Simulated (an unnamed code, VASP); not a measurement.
# KBr: VASP beside the unnamed code, part 2 of 2

Wanted: the spread between two codes on one cell, functional and k mesh. The cell is taken from a series of VASP runs on this material, whose earlier steps may have relaxed, scaled or displaced it; both programs get it as it stands.

VASP 6.6.1 and the unnamed code.

So far. Step 3 (VASP: single point, LDA): The run ends at a pressure of -2.63 GPa. Step 6 (VASP: band structure, LDA, spin-orbit coupling): The run ends at a pressure of -2.63 GPa.

### 7. The unnamed code: band structure, LDA, spin-orbit coupling

Level of this step: the unnamed code beside VASP: Kohn-Sham DFT, plane waves, LDA, spin-orbit coupling (unnamed code).

The same cell, functional (in two slightly different forms), mesh and smearing now go to the unnamed code, which takes its cutoff from its data sets.

The cell is taken from a series of VASP runs on this material, whose earlier steps may have relaxed, scaled or displaced it; both programs get it as it stands.

input.yaml reads:

```yaml
crystal:
  lattice:
    - [4.043499, 0.0, 0.0]
    - [0.0, 4.043499, 0.0]
    - [0.0, 0.0, 4.043499]
  atoms:
    - { symbol: K, position: [0.0, 0.0, 0.0] }
    - { symbol: Br, position: [0.5, 0.5, 0.5] }
hamiltonian:
  xc: lda
  pseudopotentials: { kind: paw_fr }
magnetization:
  noncollinear: true
  spin_orbit: true
kpoints:
  mp_grid: { grid: [8, 8, 8] }
  band_path:
    path:
      - [0.0, 0.0, 0.0]
      - [0.0, 0.1, 0.0]
      - [0.0, 0.2, 0.0]
      - [0.0, 0.3, 0.0]
      - [0.0, 0.43333, 0.0]
      - [0.0, 0.5, 0.0]
      - [0.1, 0.5, 0.0]
      - [0.2, 0.5, 0.0]
      - [0.33333, 0.5, 0.0]
      - [0.43333, 0.5, 0.0]
      - [0.5, 0.5, 0.0]
      - [0.36667, 0.36667, 0.0]
      - [0.26667, 0.26667, 0.0]
      - [0.16667, 0.16667, 0.0]
      - [0.06667, 0.06667, 0.0]
      - [0.03333, 0.03333, 0.03333]
      - [0.13333, 0.13333, 0.13333]
      - [0.23333, 0.23333, 0.23333]
      - [0.33333, 0.33333, 0.33333]
      - [0.46667, 0.46667, 0.46667]
      - [0.46667, 0.5, 0.46667]
      - [0.36667, 0.5, 0.36667]
      - [0.23333, 0.5, 0.23333]
      - [0.13333, 0.5, 0.13333]
      - [0.03333, 0.5, 0.03333]
      - [0.5, 0.5, 0.03333]
      - [0.5, 0.5, 0.16667]
      - [0.5, 0.5, 0.26667]
      - [0.5, 0.5, 0.36667]
      - [0.5, 0.5, 0.5]
    npoints: 1
scf:
  occupations: { method: gaussian, width: 0.02 }
  n_extra_bands: 14
output:
  forces: true
  stress: true
  eigenvalues: true
```

On the command line:

```bash
> dft run input.yaml --threads 2 --pin off --max-ram 4608MiB --backend cpu --events-out ev --progress --plain --runs-dir out
```

Numbers of over 12 decimals in the logs are rounded to 6 here.

The program printed:

```text
[...]
non-collinear run that drives no moment, with spin-orbit: no starting moment large enough to seed its density (crystal.atoms[].spin), no starting occupations that ask for one, no magnetisation constraint and no magnetic field, so the semilocal B_xc is pinned to zero
Crystal: 2 atoms, lattice volume = 66.111 Å³
Basis set: ecut = 420 eV, 1309 PW (Γ)
[...]
k-point 0: bands = [... 12 lower, 1.9057, 1.9057, 1.9057, 1.9057, 5.4811, 5.4811, 7.5993, 7.5993, ... 10 higher]
  k-point 1: bands = [... 12 lower, 1.7196, 1.7196, 1.9094, 1.9094, 5.8738, 5.8738, 7.7185, 7.7185, ... 10 higher]
  k-point 2: bands = [... 12 lower, 1.6224, 1.6224, 1.9180, 1.9180, 6.7036, 6.7036, 8.0640, 8.0640, ... 10 higher]
  k-point 34: bands = [... 12 lower, 0.6746, 0.6746, 0.6746, 0.6746, 9.0832, 9.0832, 9.1278, 9.1278, ... 10 higher]
[key lines of the parts left out:]
SCF converged after 7 iterations
Magnetization: |M| = 0.0000 μB,  M = (+0.0000, +0.0000, +0.0000) μB
Free energy (F): -4193.849937 eV
Fermi energy:    3.756369 eV
P = ⅓ Tr σ = -2.6358 GPa (-26.358 kbar)
```

Elapsed: 11 s, on 2 threads of Arm Neoverse V1, shared host; peak memory 0.44 GiB.

### 8. Differences

What differs besides the data sets and the points named for the pairs above, as far as they apply: spin-orbit coupling enters by fully relativistic files in the unnamed code and inside the spheres in VASP. Total energies have different zeros and are not compared.

Compared:

| quantity | unnamed code | VASP | difference |
| --- | --- | --- | --- |
| pressure (GPa) | -2.64 | -2.63 | 0.00 |
| gap over the path points (eV) | 3.450 | 3.458 | -0.008 |

Levels at points of the path, from each program's valence-band top (eV; 6 filled, then empty):

| k (reciprocal lattice) | unnamed code | VASP |
| --- | --- | --- |
| 0.000 0.000 0.000 | -0.64 -0.64 -0.13 -0.13 -0.13 -0.13 3.45 3.45 5.57 5.57 5.57 5.57 | -0.63 -0.63 -0.13 -0.13 -0.13 -0.13 3.46 3.46 5.56 5.56 5.56 5.56 |
| 0.000 0.100 0.000 | -0.74 -0.74 -0.27 -0.27 -0.12 -0.12 3.71 3.71 5.64 5.64 5.78 5.78 | -0.73 -0.73 -0.27 -0.27 -0.13 -0.13 3.72 3.72 5.63 5.63 5.77 5.77 |
| 0.000 0.200 0.000 | -1.12 -1.12 -0.39 -0.39 -0.12 -0.12 4.32 4.32 5.87 5.87 6.34 6.34 | -1.12 -1.12 -0.39 -0.39 -0.12 -0.12 4.32 4.32 5.86 5.86 6.33 6.33 |
| 0.000 0.300 0.000 | -1.60 -1.60 -0.42 -0.42 -0.11 -0.11 5.04 5.04 6.22 6.22 6.98 6.98 | -1.60 -1.60 -0.41 -0.41 -0.11 -0.11 5.05 5.05 6.21 6.21 6.98 6.98 |
| 0.000 0.433 0.000 | -2.02 -2.02 -0.42 -0.42 -0.10 -0.10 5.94 5.94 6.76 6.76 7.34 7.34 | -2.02 -2.02 -0.42 -0.42 -0.11 -0.11 5.95 5.95 6.75 6.75 7.35 7.35 |
| 0.000 0.500 0.000 | -2.07 -2.07 -0.42 -0.42 -0.10 -0.10 6.12 6.12 6.88 6.88 7.33 7.33 | -2.07 -2.07 -0.42 -0.42 -0.10 -0.10 6.13 6.13 6.87 6.87 7.33 7.33 |
| 0.100 0.500 0.000 | -2.02 -2.02 -0.50 -0.50 -0.14 -0.14 6.22 6.22 6.76 6.76 7.29 7.29 | -2.02 -2.02 -0.49 -0.49 -0.15 -0.15 6.23 6.23 6.76 6.76 7.30 7.30 |
| 0.200 0.500 0.000 | -1.89 -1.89 -0.76 -0.76 -0.14 -0.14 6.19 6.19 6.35 6.35 7.66 7.66 | -1.89 -1.89 -0.76 -0.76 -0.14 -0.14 6.18 6.18 6.35 6.35 7.66 7.66 |
| 0.333 0.500 0.000 | -1.67 -1.67 -1.17 -1.17 -0.06 -0.06 5.35 5.35 6.30 6.30 8.12 8.12 | -1.67 -1.67 -1.18 -1.18 -0.06 -0.06 5.34 5.34 6.30 6.30 8.12 8.12 |
| 0.433 0.500 0.000 | -1.61 -1.61 -1.31 -1.31 -0.01 -0.01 4.96 4.96 6.23 6.23 7.88 7.88 | -1.61 -1.61 -1.31 -1.31 -0.01 -0.01 4.96 4.96 6.23 6.23 7.87 7.87 |

Among the levels compared at these points, filled levels agree within 7 meV and empty ones within 11 meV. The unnamed code's pressure holds a Pulay correction of 0.02 GPa; VASP's holds none.

### 9. What the set-up changes

Further runs change the set-up of one program: the unnamed code's method, potentials or start, or VASP's data sets, cutoff or form of LDA. The table gives the unnamed code less VASP for each quantity, since a change that brings one quantity closer may part another.

| run | pressure (GPa) | gap over the path points (eV) |
| --- | --- | --- |
| as above | -0.0039 | -0.0084 |
| unnamed code's all-electron LAPW method | -0.0049 | -0.0080 |

The further unnamed-code run took 44 s on 2 threads of Arm Neoverse V1, shared host.

### 10. VASP: single point, LDA, spin-orbit coupling

A single point gives forces, pressure and levels at one fixed geometry, so differences don't come from the geometry; what else differs is listed under the comparison.

INCAR reads:

```
SYSTEM = KBr
PREC = Accurate
ENCUT = 400
EDIFF = 1E-08
NELM = 100
ISMEAR = 0
SIGMA = 0.02
LREAL = .FALSE.
ALGO = Normal
GGA = CA
LNONCOLLINEAR = .TRUE.
MAGMOM = 0 0 0 0 0 0
NBANDS = 28
GGA_COMPAT = .FALSE.
LASPH = .TRUE.
LSORBIT = .TRUE.
LORBIT = 11
LWAVE = .FALSE.
LCHARG = .FALSE.
KPAR = 4
```

POSCAR reads:

```
KBr
1.0
    4.0434990000      0.0000000000      0.0000000000
    0.0000000000      4.0434990000      0.0000000000
    0.0000000000      0.0000000000      4.0434990000
K Br
1 1
Direct
    0.0000000000      0.0000000000      0.0000000000
    0.5000000000      0.5000000000      0.5000000000
```

KPOINTS reads:

```
Automatic mesh
0
Gamma
8 8 8
0 0 0
```

KPOINTS_OPT reads:

```
points round the band edges
26
Reciprocal
  0.5000000000   0.5000000000   0.0000000000 1
  0.0000000000   0.0000000000   0.0000000000 1
  0.4948516572   0.5000000000   0.0000000000 1
  0.5051483428   0.5000000000   0.0000000000 1
  0.5000000000   0.4948516572   0.0000000000 1
  0.5000000000   0.5051483428   0.0000000000 1
  0.5000000000   0.5000000000  -0.0051483428 1
  0.5000000000   0.5000000000   0.0051483428 1
  0.4806937144   0.5000000000   0.0000000000 1
  0.5193062856   0.5000000000   0.0000000000 1
  0.5000000000   0.4806937144   0.0000000000 1
  0.5000000000   0.5193062856   0.0000000000 1
  0.5000000000   0.5000000000  -0.0193062856 1
  0.5000000000   0.5000000000   0.0193062856 1
 -0.0051483428   0.0000000000   0.0000000000 1
  0.0051483428   0.0000000000   0.0000000000 1
  0.0000000000  -0.0051483428   0.0000000000 1
  0.0000000000   0.0051483428   0.0000000000 1
  0.0000000000   0.0000000000  -0.0051483428 1
  0.0000000000   0.0000000000   0.0051483428 1
 -0.0193062856   0.0000000000   0.0000000000 1
  0.0193062856   0.0000000000   0.0000000000 1
  0.0000000000  -0.0193062856   0.0000000000 1
  0.0000000000   0.0193062856   0.0000000000 1
  0.0000000000   0.0000000000  -0.0193062856 1
  0.0000000000   0.0000000000   0.0193062856 1
```

Potentials, in the order of the species: K_sv and Br (LDA family, release 64).

On the command line:

```bash
> mpirun -np 4 vasp_ncl
```

The program printed:

```text
[... set-up lines as in an earlier step ...]
 entering main loop
       N       E                     dE             d eps       ncg     rms          rms(c)
[... 11 cycles as in an earlier step ...]
DAV:  12    -0.671641180712E+01   -0.33322E-07   -0.11837E-06  2932   0.754E-03    0.526E-03
DAV:  13    -0.671641195285E+01   -0.14573E-06   -0.39525E-07  2212   0.440E-03    0.207E-03
DAV:  14    -0.671641195605E+01   -0.31935E-08   -0.29599E-08  2568   0.103E-03
   1 F= -.67164120E+01 E0= -.67164120E+01  d E =-.134740E-17  mag=    -0.0000    -0.0000    -0.0000
 Start KPOINTS_OPT (optional k-point list driver)
k-point batch [1-26\26]
       N       E                     dE             ncg
DAV:   1    -0.170376638923E+04   -0.76822E+04     1456
DAV:   2    -0.424281681780E+04   -0.25391E+04     1808
DAV:   3    -0.443944400493E+04   -0.19663E+03     2368
DAV:   4    -0.444284601554E+04   -0.34020E+01     1920
[...]
DAV:   8    -0.444296099643E+04   -0.11833E-05     2012
DAV:   9    -0.444296099645E+04   -0.13987E-07     1648
DAV:  10    -0.444296099645E+04   -0.25184E-08     1380
```

Hardware: 4 MPI ranks of Intel Xeon 6975P-C (Granite Rapids), shared host.

OUTCAR, selected parts (step 10):

```text
  Total       -1.0803169     -1.0803169     -1.0803169      0.0000000      0.0000000      0.0000000
  in kB      -26.1812112    -26.1812112    -26.1812112      0.0000000      0.0000000      0.0000000
  external PRESSURE =     -26.1812112 kB  Pullay stress =       0.0000000 kB

  FREE ENERGIE OF THE ION-ELECTRON SYSTEM (eV)
  ---------------------------------------------------
  free  energy   TOTEN  =        -6.7164119560 eV

  energy  without entropy=       -6.7164119560  energy(sigma->0) =       -6.71641196

 magnetization (x)
# of ion       s       p       d       tot
------------------------------------------
    1       -0.000   0.000  -0.000  -0.000
    2       -0.000   0.000  -0.000  -0.000
--------------------------------------------------
tot         -0.000   0.000  -0.000  -0.000

 magnetization (y)
# of ion       s       p       d       tot
------------------------------------------
    1        0.000   0.000  -0.000   0.000
    2       -0.000   0.000   0.000  -0.000
--------------------------------------------------
tot          0.000   0.000  -0.000   0.000

 magnetization (z)
# of ion       s       p       d       tot
------------------------------------------
    1       -0.000   0.000   0.000  -0.000
    2        0.000   0.000  -0.000   0.000
--------------------------------------------------
tot          0.000   0.000   0.000   0.000

[... 3 parts as in an earlier step ...]

[... 1 further part left out ...]
[key lines of the parts left out:]
E-fermi :  -0.7916
```

The run ends at a pressure of -2.62 GPa.

### 11. The unnamed code: single point, LDA, spin-orbit coupling

The same cell, functional (in two slightly different forms), mesh and smearing now go to the unnamed code, which takes its cutoff from its data sets.

The cell is taken from a series of VASP runs on this material, whose earlier steps may have relaxed, scaled or displaced it; both programs get it as it stands.

input.yaml, the sections that differ from step 7:

```yaml
kpoints:
  mp_grid: { grid: [8, 8, 8] }
scf:
  occupations: { method: gaussian, width: 0.02 }
  n_extra_bands: 8
# crystal, hamiltonian, magnetization, output: as in step 7
```

On the command line:

```bash
> dft run input.yaml --threads 2 --pin off --max-ram 4608MiB --backend cpu --events-out ev --progress --plain --runs-dir out
```

The program printed:

```text
[...]
Crystal: 2 atoms, lattice volume = 66.111 Å³
Basis set: ecut = 420 eV, 1309 PW (Γ)
Bands: 24, of which v1, the nominal top of the filled ones, is band 16 counted from 1 (15 counted from 0)
Symmetry: 48 space group operations + 48 with time reversal
[...]
k-points: 35 of 512
[...]
k-point 0: bands = [... 12 lower, 1.9056, 1.9056, 1.9056, 1.9056, 5.4811, 5.4811, 7.5993, 7.5993, ... 4 higher]
  k-point 1: bands = [... 12 lower, 1.7196, 1.7196, 1.9093, 1.9093, 5.8738, 5.8738, 7.7185, 7.7185, ... 4 higher]
  k-point 2: bands = [... 12 lower, 1.6224, 1.6224, 1.9179, 1.9179, 6.7036, 6.7036, 8.0640, 8.0640, ... 4 higher]
  k-point 34: bands = [... 12 lower, 0.6746, 0.6746, 0.6746, 0.6746, 9.0832, 9.0832, 9.1278, 9.1278, ... 4 higher]
[key lines of the parts left out:]
SCF converged after 7 iterations
Magnetization: |M| = 0.0000 μB,  M = (+0.0000, +0.0000, +0.0000) μB
Free energy (F): -4193.849937 eV
Fermi energy:    3.756367 eV
P = ⅓ Tr σ = -2.6358 GPa (-26.358 kbar)
```

Run time: 4.5 s. Hardware: 2 threads; peak memory 0.42 GiB.

The run ends at a pressure of -2.64 GPa.

### 12. Side by side

Compared:

| quantity | unnamed code | VASP | difference |
| --- | --- | --- | --- |
| pressure (GPa) | -2.64 | -2.62 | -0.02 |
| gap on the k mesh (eV) | 3.450 | 3.458 | -0.008 |

A gap on the mesh is an upper bound, since the band edges may lie between its points. The unnamed code's pressure holds a Pulay correction of 0.02 GPa; VASP's holds none.

### 13. What the set-up changes

Further runs change the set-up of one program: the unnamed code's method, potentials or start, or VASP's data sets, cutoff or form of LDA. The table gives the unnamed code less VASP for each quantity, since a change that brings one quantity closer may part another.

| run | pressure (GPa) | gap on the k mesh (eV) |
| --- | --- | --- |
| as above | -0.018 | -0.0083 |
| unnamed code's all-electron LAPW method | -0.019 | -0.0079 |

The further unnamed-code run took 32 s on 2 threads of Arm Neoverse V1, shared host.

### 14. Outcome

```yaml
difference_in_gap_on_the_k_mesh_single_point_lda: -0.0093 eV
difference_in_gap_over_the_path_points_band_structure_lda_spin_orbit_coupling: -0.0084 eV
difference_in_gap_on_the_k_mesh_single_point_lda_spin_orbit_coupling: -0.0083 eV
```

What this shows: The difference in gap on the k mesh is -0.0093 eV (single point, LDA), within the 0.08 eV picked in this series as the mark of a large difference. For single point, LDA, no further run moves any of the tabulated differences by more than a quarter of its size. Band structure, LDA, spin-orbit coupling, the unnamed code's all-electron LAPW method: the difference in pressure goes from -0.0039 to -0.0049 GPa. For single point, LDA, spin-orbit coupling, no further run moves any of the tabulated differences by more than a quarter of its size. 2 further runs of this series are not shown here. Such differences can come from data sets, numerical settings and the points named under the comparisons, not from the functional's error against experiment.

[Lines on the potential files, build, host, timing and source positions are cut from VASP's logs without a mark.]

[Logs are printed without paths, hosts, clocks, repeated set-up lines and the standing remarks that a program may print on its own settings, such as how far it seeks lower states.]

[Hosts, paths, dates, database ids (printed as entryN), source tags and the programs' standing remarks are cut or masked in the printed files.]
